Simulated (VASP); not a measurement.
# Ti3Sn (P6_3/mmc) in VASP: further runs, part 3 of 3

VASP 6.6.1. The steps go on from the part before.

**5. Single point, PBEsol (16.31 Å³/atom)**

This run uses another cell than the first one, of 16.31 Å³/atom.

INCAR reads:

```
SYSTEM = Ti3Sn
ALGO = Normal ; EDIFF = 1E-6
ENCUT = 500 ; GGA = PS
GGA_COMPAT = .False. ; ISIF = 2
ISMEAR = 0 ; LASPH = .True.
LCHARG = .False. ; LREAL = .False.
LWAVE = .False. ; NBANDS = 60
NELM = 120 ; PREC = Accurate
SIGMA = 0.1
```

KPOINTS reads:

```
k-points
0
Gamma
  6 6 8
  0 0 0
```

POSCAR reads:

```
Ti3Sn
1.0
    5.7148545023      0.0000000000      0.0000000000
   -2.8574272511      4.9492091779      0.0000000000
    0.0000000000      0.0000000000      4.6128967102
Ti Sn
6 2
Direct
    0.1644362967      0.3288725934      0.7500000000
    0.6711274066      0.8355637033      0.7500000000
    0.1644362967      0.8355637033      0.7500000000
    0.8355637033      0.6711274066      0.2500000000
    0.3288725934      0.1644362967      0.2500000000
    0.8355637033      0.1644362967      0.2500000000
    0.6666666667      0.3333333333      0.7500000000
    0.3333333333      0.6666666667      0.2500000000
```

Potentials or basis: VASP PAW PBE potentials, release 64 (Ti_sv, Sn_d).

The run is started by

```sh
cat potpaw_PBE.64/Ti_sv/POTCAR potpaw_PBE.64/Sn_d/POTCAR > POTCAR
mpirun -np 1 vasp_std > vasp.out
```

OUTCAR:

```text
SYSTEM = Ti3Sn
   EDIFF = 1E-6
   ENCUT = 500
   GGA = PS
   ISIF = 2
   ISMEAR = 0
   LASPH = .True.
   LREAL = .False.
   NELM = 120
   PREC = Accurate

 ion  position               nearest neighbor table
   1  0.164  0.329  0.750-   3 2.82   2 2.82   5 2.82   5 2.82   6 2.82   6 2.82   8 2.85   8 2.85
                             7 2.86   7 2.86   3 2.90   2 2.90
   2  0.671  0.836  0.750-   3 2.82   1 2.82   4 2.82   4 2.82   6 2.82   6 2.82   8 2.85   8 2.85
                             7 2.86   7 2.86   3 2.90   1 2.90
   3  0.164  0.836  0.750-   1 2.82   2 2.82   5 2.82   5 2.82   4 2.82   4 2.82   8 2.85   8 2.85
                             7 2.86   7 2.86   1 2.90   2 2.90
   4  0.836  0.671  0.250-   6 2.82   5 2.82   2 2.82   2 2.82   3 2.82   3 2.82   7 2.85   7 2.85
                             8 2.86   8 2.86   6 2.90   5 2.90
   5  0.329  0.164  0.250-   6 2.82   4 2.82   1 2.82   1 2.82   3 2.82   3 2.82   7 2.85   7 2.85
                             8 2.86   8 2.86   6 2.90   4 2.90
   6  0.836  0.164  0.250-   4 2.82   5 2.82   2 2.82   2 2.82   1 2.82   1 2.82   7 2.85   7 2.85
                             8 2.86   8 2.86   4 2.90   5 2.90
   7  0.667  0.333  0.750-   6 2.85   6 2.85   4 2.85   4 2.85   5 2.85   5 2.85   2 2.86   1 2.86
                             3 2.86   3 2.86   2 2.86   1 2.86
   8  0.333  0.667  0.250-   3 2.85   3 2.85   1 2.85   1 2.85   2 2.85   2 2.85   5 2.86   4 2.86
                             6 2.86   6 2.86   5 2.86   4 2.86

  LATTYP: Found a hexagonal cell.
 ALAT       =     5.7148545023
 C/A-ratio  =     0.8071765796

  Lattice vectors:

 A1 = (   5.7148545023,   0.0000000000,   0.0000000000)
 A2 = (  -2.8574272511,   4.9492091779,   0.0000000000)
 A3 = (   0.0000000000,   0.0000000000,   4.6128967102)

Analysis of symmetry for initial positions (statically):
=====================================================================
 Subroutine PRICEL returns:
 Original cell was already a primitive cell.

 Routine SETGRP: Setting up the symmetry group for a
 hexagonal supercell.

 Subroutine GETGRP returns: Found 24 space group operations
 (whereof 12 operations were pure point group operations)
 out of a pool of 24 trial point group operations.

[... 156 lines left out ...]
   IVDW    =     0    specifies the selected vdW correction
   LEPSILON=     F    determine dielectric tensor
   LRPA    =     F    only Hartree local field effects (RPA)
 non-spin polarized calculation
 Gauss-broadening in eV      SIGMA  =   0.10
  energy-cutoff  :      500.00
  volume of cell :      130.47
 maximum number of plane-waves:      3377
 NGX is ok and might be reduce to    42
   NGX = 21   NGY = 21   NGZ = 17

 number of electron     100.0000024 magnetization

 Free energy of the ion-electron system (eV)
  ---------------------------------------------------
  ext. energy  EPLUGINS =         0.00000000
  ---------------------------------------------------
  free energy    TOTEN  =       -61.12357372 eV

  energy without entropy =      -61.08151269  energy(sigma->0) =      -61.10254321

 E-fermi :  10.4424     XC(G=0): -12.2445

 val. band max:       10.4314265482   @ k =   0.0000   0.0000   0.3750
 cond. band min:      10.4439595157   @ k =   0.1667   0.1667   0.2500
 fundamental gap:      0.0125329675
 Fermi energy:        10.4423803449

 k-point     1 :       0.0000    0.0000    0.0000
  band No.  band energies     occupation
      1     -45.9970      2.00000
      2     -45.8875      2.00000
      3     -45.8875      2.00000
      4     -45.8764      2.00000
      5     -45.8294      2.00000
      6     -45.8294      2.00000
[... 1501 lines left out ...]
     59      12.2829      0.00000
     60      12.3524      0.00000

 [... further k-points ...]

------------------------ aborting loop because EDIFF is reached ----------------------------------------

  FORCE on cell =-STRESS in cart. coord.  units (eV):
  Direction    XX          YY          ZZ          XY          YZ          ZX
  --------------------------------------------------------------------------------------
  -------------------------------------------------------------------------------------
  Total        7.1595436      7.1595436      7.0455626      0.0000000     -0.0000000      0.0000000
  in kB       87.9186890     87.9186890     86.5190105      0.0000000     -0.0000000      0.0000000
  external PRESSURE =      87.4521295 kB  Pullay stress =       0.0000000 kB

 VOLUME and BASIS-vectors are now :
 -----------------------------------------------------------------------------
  energy-cutoff  :      500.00
  volume of cell :      130.47
      direct lattice vectors                 reciprocal lattice vectors
     5.714854502  0.000000000  0.000000000     0.174982583  0.101026241  0.000000000
    -2.857427251  4.949209178  0.000000000     0.000000000  0.202052482  0.000000000
     0.000000000  0.000000000  4.612896710     0.000000000  0.000000000  0.216783523

 POSITION                                       TOTAL-FORCE (eV/Angst)
 -----------------------------------------------------------------------------------
      0.00000      1.62766      3.45967        -0.000000     -0.019322     -0.000000
      1.44783      4.13538      3.45967         0.016733      0.009661      0.000000
     -1.44783      4.13538      3.45967        -0.016733      0.009661      0.000000
      2.85743      3.32155      1.15322         0.000000      0.019322      0.000000
      1.40959      0.81383      1.15322        -0.016733     -0.009661     -0.000000
      4.30526      0.81383      1.15322         0.016733     -0.009661      0.000000
      2.85743      1.64974      3.45967         0.000000     -0.000000     -0.000000
     -0.00000      3.29947      1.15322        -0.000000     -0.000000     -0.000000
 -----------------------------------------------------------------------------------
    total drift:                               -0.000001      0.000001     -0.000000

  FREE ENERGIE OF THE ION-ELECTRON SYSTEM (eV)
  ---------------------------------------------------
  free  energy   TOTEN  =       -61.1235737235 eV

  energy  without entropy=      -61.0815126898  energy(sigma->0) =      -61.10254321
```

OSZICAR:

```text
N       E                     dE             d eps       ncg     rms          rms(c)
DAV:   1     0.137891730198E+04    0.13789E+04   -0.47488E+04  4216   0.237E+03
DAV:   2     0.158036099777E+03   -0.12209E+04   -0.12023E+04  4200   0.689E+02
DAV:   3    -0.351879413163E+02   -0.19322E+03   -0.18739E+03  5220   0.238E+02
DAV:   4    -0.654838562955E+02   -0.30296E+02   -0.29467E+02  6056   0.774E+01
DAV:   5    -0.680513077157E+02   -0.25675E+01   -0.25500E+01  6672   0.194E+01    0.246E+01
DAV:   6    -0.611081254469E+02    0.69432E+01   -0.31691E+01  5444   0.333E+01    0.619E+00
DAV:   7    -0.610929134360E+02    0.15212E-01   -0.34043E+00  5656   0.873E+00    0.399E+00
DAV:   8    -0.611134842768E+02   -0.20571E-01   -0.47085E-01  5804   0.447E+00    0.162E+00
DAV:   9    -0.611227407629E+02   -0.92565E-02   -0.12707E-01  5296   0.188E+00    0.527E-01
DAV:  10    -0.611232610335E+02   -0.52027E-03   -0.37353E-02  5788   0.108E+00    0.145E-01
DAV:  11    -0.611236197360E+02   -0.35870E-03   -0.16204E-03  6504   0.241E-01    0.361E-02
DAV:  12    -0.611235849279E+02    0.34808E-04   -0.37679E-04  6140   0.117E-01    0.397E-02
DAV:  13    -0.611235726225E+02    0.12305E-04   -0.14781E-04  5472   0.661E-02    0.630E-03
DAV:  14    -0.611235740288E+02   -0.14064E-05   -0.69637E-06  4712   0.137E-02    0.643E-03
DAV:  15    -0.611235737235E+02    0.30529E-06   -0.29764E-06  3728   0.110E-02
   1 F= -.61123574E+02 E0= -.61102543E+02  d E =-.420610E-01
```

Run time: 2.5 min. Hardware: 1 thread of Intel Xeon 6975P-C (Granite Rapids), shared host; peak memory 0.35 GiB.

What came out:

- Free energy: -61.1236 eV
- Pressure: 8.7 GPa
- Largest force: 0.019 eV/Å
- Band gap on the k mesh: zero (bands 50 and 51 overlap by 0.48 eV)

Forces in eV/Å, atoms in the order of the input:
```
Ti   0.000 -0.019  0.000
Ti   0.017  0.010  0.000
Ti  -0.017  0.010  0.000
Ti   0.000  0.019  0.000
Ti  -0.017 -0.010  0.000
Ti   0.017 -0.010  0.000
Sn   0.000  0.000  0.000
Sn   0.000  0.000  0.000
```

Caveat: the cell stands under pressure; the PAW data sets were made with another functional, which shifts forces and pressure a little; spin-orbit coupling is left out, which moves the levels of the heavy elements.

**6. Overview**

```csv
task,cell,gap on the mesh (eV),pressure (GPa),largest force (eV/Å)
relaxation of shape and atoms at fixed volume,"relaxed from a = 5.897, b = 5.897, c = 4.747 Å, angles 90.0, 90.0, 120.0°, 8 atoms, atomic positions A",none,-3.6,-
single point,"a = 5.587, b = 5.587, c = 4.518 Å, angles 90.0, 90.0, 120.0°, 8 atoms, atomic positions B",none,20.6,0.01
single point,"a = 5.653, b = 5.653, c = 4.563 Å, angles 90.0, 90.0, 120.0°, 8 atoms, atomic positions B",none,14.3,0.02
single point,"a = 5.715, b = 5.715, c = 4.613 Å, angles 90.0, 90.0, 120.0°, 8 atoms, atomic positions B",none,8.7,0.02
```

Alike in all rows: level PBEsol; potentials or basis VASP PAW PBE potentials, release 64 (Ti_sv, Sn_d); no spin polarisation; k mesh 6 × 6 × 8; cutoff (eV) 500; smearing gaussian 0.1 eV.

Caveats: the PAW data sets were made with another functional, which shifts forces and pressure a little; spin-orbit coupling is left out, which moves the levels of the heavy elements; the cell stands under pressure (at least some runs).

Total energies depend on the potentials used, so only differences within one code and one set of settings carry meaning.
